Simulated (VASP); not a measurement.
# Ga2O3 (C2/m) in VASP: single point with PBE

Aim: the single point of Ga2O3 with PBE.

Everything below comes from runs of VASP 6.6.1. Logs are shortened: lines on timing, memory, paths and dates and some standing lists are left out, and cuts for length are marked.

**1. The cell of the first run**

It takes space group C2/m (No. 12, monoclinic). The conventional cell has a = 12.456 Å, b = 3.083 Å, c = 5.877 Å, α = 90.00°, β = 103.70°, γ = 90.00°. Ga (site symmetry m) has 6 O at 1.97 to 2.11 Å within 2.6 Å. Ga (site symmetry m) has 4 O at 1.86 to 1.90 Å within 2.5 Å. O (site symmetry m) has 3 Ga at 1.86 to 1.97 Å within 2.5 Å. O (site symmetry m) has 4 Ga at 1.90 to 2.11 Å within 2.5 Å. O (site symmetry m) has 3 Ga at 1.86 to 1.97 Å within 2.5 Å.

**2. Single point, PBE**

File INCAR:

```
SYSTEM = Ga2O3
PREC = Accurate
ENCUT = 520
EDIFF = 1E-6
ISMEAR = 0
SIGMA = 0.01
LREAL = Auto
LASPH = .TRUE.
NELM = 60
ALGO = Normal
ISIF = 2
LWAVE = .FALSE.
LCHARG = .FALSE.
GGA = PE
NBANDS = 153
```

File KPOINTS:

```
Automatic mesh
0
Gamma
  1 1 1
  0.25 0.25 0.25
```

File POSCAR:

```
Ga2O3
1.0
    0.0000000000      9.2496621786      0.0000000000
   -1.3977182419      0.0000000000      5.7085775531
    6.2279771498     -1.5416103631      0.0067278629
Ga O
12 18
Direct
    0.1138363533      0.6858077331      0.6830181195
    0.2194969801      0.3141922669      0.3169818805
    0.3033638278      0.2052623166      0.8201829667
    0.0299695056      0.7947376834      0.1798170333
    0.4471696866      0.6858077331      0.6830181195
    0.5528303134      0.3141922669      0.3169818805
    0.6366971611      0.2052623166      0.8201829667
    0.3633028389      0.7947376834      0.1798170333
    0.7805030199      0.6858077331      0.6830181195
    0.8861636467      0.3141922669      0.3169818805
    0.9700304944      0.2052623166      0.8201829667
    0.6966361722      0.7947376834      0.1798170333
    0.1680000274      0.7433109735      0.0080001643
    0.1653333059      0.2566890265      0.9919998357
    0.2754358965      0.4356700603      0.6526153789
    0.0578974368      0.5643299397      0.3473846211
    0.0544983699      0.1091575812      0.3269902192
    0.2788349635      0.8908424188      0.6730097808
    0.5013333607      0.7433109735      0.0080001643
    0.4986666393      0.2566890265      0.9919998357
    0.6087692298      0.4356700603      0.6526153789
    0.3912307702      0.5643299397      0.3473846211
    0.3878317032      0.1091575812      0.3269902192
    0.6121682968      0.8908424188      0.6730097808
    0.8346666941      0.7433109735      0.0080001643
    0.8319999726      0.2566890265      0.9919998357
    0.9421025632      0.4356700603      0.6526153789
    0.7245641035      0.5643299397      0.3473846211
    0.7211650365      0.1091575812      0.3269902192
    0.9455016301      0.8908424188      0.6730097808
```

Potentials or basis: VASP PAW PBE potentials, release 64 (Ga_d, O).

Command:

```console
> cat potpaw_PBE.64/Ga_d/POTCAR potpaw_PBE.64/O/POTCAR > POTCAR
> mpirun -np 1 vasp_std > vasp.out
```

OUTCAR:

```text
SYSTEM = Ga2O3
   PREC = Accurate
   ENCUT = 520
   EDIFF = 1E-6
   ISMEAR = 0
   LREAL = Auto
   LASPH = .TRUE.
   NELM = 60
   ISIF = 2
   GGA = PE

 ion  position               nearest neighbor table
   1  0.114  0.686  0.683-  18 1.97  30 1.97  13 1.97  16 2.04  15 2.11  27 2.11
   2  0.219  0.314  0.317-  17 1.97  23 1.97  14 1.97  15 2.04  22 2.11  16 2.11
   3  0.303  0.205  0.820-  18 1.86  20 1.86  14 1.86  15 1.90
   4  0.030  0.795  0.180-  17 1.86  13 1.86  25 1.86  16 1.90
   5  0.447  0.686  0.683-  18 1.97  24 1.97  19 1.97  22 2.04  21 2.11  15 2.11
   6  0.553  0.314  0.317-  29 1.97  23 1.97  20 1.97  21 2.04  22 2.11  28 2.11
   7  0.637  0.205  0.820-  24 1.86  20 1.86  26 1.86  21 1.90
   8  0.363  0.795  0.180-  23 1.86  19 1.86  13 1.86  22 1.90
   9  0.781  0.686  0.683-  30 1.97  24 1.97  25 1.97  28 2.04  21 2.11  27 2.11
  10  0.886  0.314  0.317-  29 1.97  17 1.97  26 1.97  27 2.04  28 2.11  16 2.11
  11  0.970  0.205  0.820-  30 1.86  26 1.86  14 1.86  27 1.90
  12  0.697  0.795  0.180-  29 1.86  19 1.86  25 1.86  28 1.90
  13  0.168  0.743  0.008-   4 1.86   8 1.86   1 1.97
  14  0.165  0.257  0.992-  11 1.86   3 1.86   2 1.97
  15  0.275  0.436  0.653-   3 1.90   2 2.04   1 2.11   5 2.11
  16  0.058  0.564  0.347-   4 1.90   1 2.04  10 2.11   2 2.11
  17  0.054  0.109  0.327-   4 1.86   2 1.97  10 1.97
  18  0.279  0.891  0.673-   3 1.86   5 1.97   1 1.97
  19  0.501  0.743  0.008-   8 1.86  12 1.86   5 1.97
  20  0.499  0.257  0.992-   7 1.86   3 1.86   6 1.97
  21  0.609  0.436  0.653-   7 1.90   6 2.04   5 2.11   9 2.11
  22  0.391  0.564  0.347-   8 1.90   5 2.04   6 2.11   2 2.11
  23  0.388  0.109  0.327-   8 1.86   6 1.97   2 1.97
  24  0.612  0.891  0.673-   7 1.86   5 1.97   9 1.97
  25  0.835  0.743  0.008-   4 1.86  12 1.86   9 1.97
  26  0.832  0.257  0.992-  11 1.86   7 1.86  10 1.97
  27  0.942  0.436  0.653-  11 1.90  10 2.04   1 2.11   9 2.11
  28  0.725  0.564  0.347-  12 1.90   9 2.04  10 2.11   6 2.11
  29  0.721  0.109  0.327-  12 1.86   6 1.97  10 1.97
  30  0.946  0.891  0.673-  11 1.86   9 1.97   1 1.97

  LATTYP: Found a triclinic cell.
 ALAT       =     5.8771995001
 B/A-ratio  =     1.6412011400
 C/A-ratio  =     2.7541529841
 COS(alpha) =     0.0064926566
 COS(beta)  =     0.5439765010
 COS(gamma) =     0.7621873503

  Lattice vectors:

 A1 = (   1.3977182419,   0.0000000000,  -5.7085775531)
 A2 = (   7.6256953917,  -1.5416103631,  -5.7018496902)
 A3 = (  -9.6605178158,  -6.1664414524, -11.4306108320)

Analysis of symmetry for initial positions (statically):
=====================================================================
 Subroutine PRICEL returns following result:

  LATTYP: Found a base centered monoclinic cell.
 ALAT       =    12.4559615675
 B/A-ratio  =     0.2475297238
 C/A-ratio  =     0.4718382815
 COS(beta)  =    -0.2367710431

  Lattice vectors:

 A1 = (   6.2279771498,  -1.5416103631,   0.0067278629)
 A2 = (   6.2279771498,   1.5416103628,   0.0067278629)
 A3 = (  -1.3977182419,   0.0000000000,   5.7085775531)

   3 primitive cells build up your supercell.

 Routine SETGRP: Setting up the symmetry group for a
 triclinic supercell.

 Subroutine GETGRP returns: Found  2 space group operations
 (whereof  2 operations were pure point group operations)
 out of a pool of  2 trial point group operations.

The static configuration has the point symmetry S_2 .

Analysis of symmetry for dynamics (positions and initial velocities):
=====================================================================
 Subroutine PRICEL returns following result:

  LATTYP: Found a base centered monoclinic cell.
 ALAT       =    12.4559615675
 B/A-ratio  =     0.2475297238
 C/A-ratio  =     0.4718382815
 COS(beta)  =    -0.2367710431

  Lattice vectors:

 A1 = (   6.2279771498,  -1.5416103631,   0.0067278629)
 A2 = (   6.2279771498,   1.5416103628,   0.0067278629)
 A3 = (  -1.3977182419,   0.0000000000,   5.7085775531)

   3 primitive cells build up your supercell.

 Routine SETGRP: Setting up the symmetry group for a
 triclinic supercell.

 Subroutine GETGRP returns: Found  2 space group operations
 (whereof  2 operations were pure point group operations)
 out of a pool of  2 trial point group operations.

The dynamic configuration has the point symmetry S_2 .

 Subroutine INISYM returns: Found  2 space group operations
 (whereof  2 operations are pure point group operations),
 and found     3 'primitive' translations

----------------------------------------------------------------------------------------

                                     Primitive cell

  volume of cell :     109.6464

  direct lattice vectors                    reciprocal lattice vectors
     6.227977150 -1.541610363  0.006727863     0.080261660 -0.324336170  0.019651688
     6.227977150  1.541610363  0.006727863     0.080261660  0.324336170  0.019651688
    -1.397718242  0.000000000  5.708577553    -0.000189185  0.000000000  0.175128666

  length of vectors
     6.415941642  6.415941642  5.877199500     0.334696988  0.334696988  0.175128768

  position of ions in fractional coordinates (direct lattice)
     0.341509060  0.341509060  0.685807733
     0.658490940  0.658490940  0.314192267
     0.910091483  0.910091483  0.205262317
     0.089908516  0.089908517  0.794737683
     0.504000082  0.504000082  0.743310974
     0.495999918  0.495999918  0.256689026
     0.826307689  0.826307690  0.435670060
     0.173692311  0.173692310  0.564329940
     0.163495109  0.163495110  0.109157581
     0.836504890  0.836504891  0.890842419

  ion indices of the primitive-cell ions
   primitive index   ion index
                 1           1
                 2           2
                 3          11
                 4           4
                 5          13
                 6          14
                 7          15
                 8          16
                 9          17
                10          18

----------------------------------------------------------------------------------------

 KPOINTS: Automatic mesh

Automatic generation of k-mesh.
 Grid dimensions read from file:
 generate k-points for:    1    1    1

 Generating k-lattice:

  Cartesian coordinates                     Fractional coordinates (reciprocal lattice)
     0.026753887  0.108112056  0.006550563     1.000000000  0.000000000 -0.000000000
    -0.000189185  0.000000000  0.175128666     0.000000000  1.000000000  0.000000000
     0.160523321  0.000000000  0.039303377     0.000000000 -0.000000000  1.000000000

  Length of vectors
     0.111565663  0.175128768  0.165264914

  Shift w.r.t. Gamma in fractional coordinates (k-lattice)
     0.250000000  0.250000000  0.250000000

 Subroutine IBZKPT returns following result:
 ===========================================

 Found      1 irreducible k-points:

 Following reciprocal coordinates:
            Coordinates               Weight
  0.250000  0.250000  0.250000      2.000000
   k-points           NKPTS =      1   k-points in BZ     NKDIM =      1   number of bands    NBANDS=    153
   number of dos      NEDOS =    301   number of ions     NIONS =     30
   total plane-waves  NPLWV = 161280
   dimension x,y,z NGX =    70 NGY =   48 NGZ =   48
   dimension x,y,z NGXF=   140 NGYF=   96 NGZF=   96
   ions per type =              12  18
   NGX,Y,Z   is equivalent  to a cutoff of  12.58, 13.58, 12.44 a.u.
   NGXF,Y,Z  is equivalent  to a cutoff of  25.16, 27.16, 24.87 a.u.
 SYSTEM =  Ga2O3
   PREC   = accura    normal or accurate (medium, high low for compatibility)
   ISTART =      0    job   : 0-new  1-cont  2-samecut
   ICHARG =      2    charge: 1-file 2-atom 10-const
   ISPIN  =      1    spin polarized calculation?
   LNONCOLLINEAR =      F non collinear calculations
   LSORBIT =      F    spin-orbit coupling
   LASPH  =      T    aspherical Exc in radial PAW
   ENCUT  =  520.0 eV  38.22 Ry    6.18 a.u.  17.20 10.93 11.93*2*pi/ulx,y,z
   NELM   =     60;   NELMIN=  2; NELMDL= -5     # of ELM steps
   EDIFF  = 0.1E-05   stopping-criterion for ELM
   LREAL  =      T    real-space projection
   EDIFFG = 0.1E-04   stopping-criterion for IOM
   NSW    =      0    number of steps for IOM
   IBRION =     -1    ionic relax: 0-MD 1-quasi-New 2-CG
   NFREE  =      0    steps in history (QN), initial steepest desc. (CG)
   ISIF   =      2    stress and relaxation
   ISYM   =      2    0-nonsym 1-usesym 2-fastsym
   POTIM  = 0.5000    time-step for ionic-motion
   TEBEG  =    0.0;   TEEND  =   0.0 temperature during run
   PSTRESS=    0.0 pullay stress
   NELECT =     264.0000    total number of electrons
   NUPDOWN=      -1.0000    fix difference up-down
   EMIN   =  10.00;   EMAX   =-10.00  energy-range for DOS
   EFERMI =   0.00;   METHOD = LEGACY
   ISMEAR =     0;   SIGMA  =   0.01  broadening in eV -4-tet -1-fermi 0-gaus
   EFERMI_NEDOS =   21; number of points for ismear=-14 and -15
   IALGO  =     38    algorithm
   IMIX   =      4    mixing-type and parameters
     AMIX     =   0.40;   BMIX     =  1.00
     AMIX_MAG =   1.60;   BMIX_MAG =  1.00
  volume/ion in A,a.u.               =      10.96        73.99
  Fermi-wavevector in a.u.,A,eV,Ry     =   1.521380  2.874991 31.491989  2.314596
  Thomas-Fermi vector in A             =   2.630103
   LORBIT       =      0    0 simple, 1 ext, 2 COOP (PROOUT), +10 PAW based schemes
   GGA     = PE    functional components
   LHFCALC =     F    Hartree Fock is set to
   AEXX    =    0.0000 exact exchange contribution
   IVDW    =     0    specifies the selected vdW correction
   LEPSILON=     F    determine dielectric tensor
   LRPA    =     F    only Hartree local field effects (RPA)
 non-spin polarized calculation
 Gauss-broadening in eV      SIGMA  =   0.01
  energy-cutoff  :      520.00
  volume of cell :      328.94
 maximum number of plane-waves:      8866
 NGX is ok and might be reduce to    70
   NGX = 35   NGY = 21   NGZ = 23

 number of electron     263.9999961 magnetization

 Free energy of the ion-electron system (eV)
  ---------------------------------------------------
  ext. energy  EPLUGINS =         0.00000000
  ---------------------------------------------------
  free energy    TOTEN  =      -179.18554709 eV

  energy without entropy =     -179.18554709  energy(sigma->0) =     -179.18554709

 E-fermi :   3.4575     XC(G=0): -11.3739

 val. band max:        3.3495600933   @ k =   0.2500   0.2500   0.2500
 cond. band min:       7.5425992570   @ k =   0.2500   0.2500   0.2500
 fundamental gap:      4.1930391637
 Fermi energy:         3.4574849027

 k-point     1 :       0.2500    0.2500    0.2500
  band No.  band energies     occupation
      1     -14.8665      2.00000
      2     -14.6761      2.00000
      3     -14.5135      2.00000
      4     -14.1925      2.00000
      5     -14.1634      2.00000
      6     -14.1171      2.00000
[... 136 lines left out ...]
    143      10.4409      0.00000
    144      11.1236      0.00000
 [bands above 144 left out]

------------------------ aborting loop because EDIFF is reached ----------------------------------------

  FORCE on cell =-STRESS in cart. coord.  units (eV):
  Direction    XX          YY          ZZ          XY          YZ          ZX
  --------------------------------------------------------------------------------------
  -------------------------------------------------------------------------------------
  Total        1.8384760      1.5305635      1.3056190      0.5675177      0.5177100      0.3123752
  in kB        8.9547383      7.4549767      6.3593305      2.7642314      2.5216307      1.5214986
  external PRESSURE =       7.5896819 kB  Pullay stress =       0.0000000 kB

 VOLUME and BASIS-vectors are now :
 -----------------------------------------------------------------------------
  energy-cutoff  :      520.00
  volume of cell :      328.94
      direct lattice vectors                 reciprocal lattice vectors
     0.000000000  9.249662179  0.000000000     0.026753887  0.108112056  0.006550563
    -1.397718242  0.000000000  5.708577553    -0.000189185  0.000000000  0.175128666
     6.227977150 -1.541610363  0.006727863     0.160523321  0.000000000  0.039303377

 POSITION                                       TOTAL-FORCE (eV/Angst)
 -----------------------------------------------------------------------------------
      3.29526      0.00000      3.91958         0.026197     -0.005118      0.005793
      1.53500      1.54161      1.79572        -0.026197      0.005118     -0.005793
      4.82118      1.54161      1.17727        -0.003772      0.005128      0.017146
      0.00908      0.00000      4.53803         0.003772     -0.005128     -0.017146
      3.29526      3.08322      3.91958         0.026197     -0.005118      0.005793
      1.53500      4.62483      1.79572        -0.026197      0.005118     -0.005793
[... 22 lines left out ...]
      1.88392      6.16644      0.62533         0.026778      0.001867      0.024688
      2.94634      7.70805      5.08997        -0.026778     -0.001867     -0.024688
 -----------------------------------------------------------------------------------
    total drift:                                0.000000     -0.000000      0.000000

  FREE ENERGIE OF THE ION-ELECTRON SYSTEM (eV)
  ---------------------------------------------------
  free  energy   TOTEN  =      -179.1855470875 eV

  energy  without entropy=     -179.1855470875  energy(sigma->0) =     -179.18554709
```

Run time: 72 s. Hardware: 1 thread of Intel Xeon 6975P-C (Granite Rapids), shared host; peak memory 0.37 GiB.

What came out:

| Property | Result |
| --- | --- |
| Free energy | -179.1855 eV |
| Pressure | 0.8 GPa |
| Largest force | 0.036 eV/Å |

Forces in eV/Å, atoms in the order of the input:
```
Ga   0.026 -0.005  0.006
Ga  -0.026  0.005 -0.006
Ga  -0.004  0.005  0.017
Ga   0.004 -0.005 -0.017
Ga   0.026 -0.005  0.006
Ga  -0.026  0.005 -0.006
Ga  -0.004  0.005  0.017
Ga   0.004 -0.005 -0.017
Ga   0.026 -0.005  0.006
Ga  -0.026  0.005 -0.006
Ga  -0.004  0.005  0.017
Ga   0.004 -0.005 -0.017
O   -0.009 -0.004 -0.006
O    0.009  0.004  0.006
O    0.028  0.006  0.021
O   -0.028 -0.006 -0.021
O    0.027  0.002  0.025
O   -0.027 -0.002 -0.025
O   -0.009 -0.004 -0.006
O    0.009  0.004  0.006
O    0.028  0.006  0.021
O   -0.028 -0.006 -0.021
O    0.027  0.002  0.025
O   -0.027 -0.002 -0.025
O   -0.009 -0.004 -0.006
O    0.009  0.004  0.006
O    0.028  0.006  0.021
O   -0.028 -0.006 -0.021
O    0.027  0.002  0.025
O   -0.027 -0.002 -0.025
```

Levels at points of the mesh, in eV from the Fermi level:
```
           k point  band 128  band 129  band 130  band 131  band 132  band 133  band 134  band 135  band 136  band 137
(0.25, 0.25, 0.25)     -0.52     -0.52     -0.38     -0.25     -0.11      4.09      4.83      5.40      5.74      5.82
```

Caveat: the k points lie up to 1.10 Å⁻¹ apart.
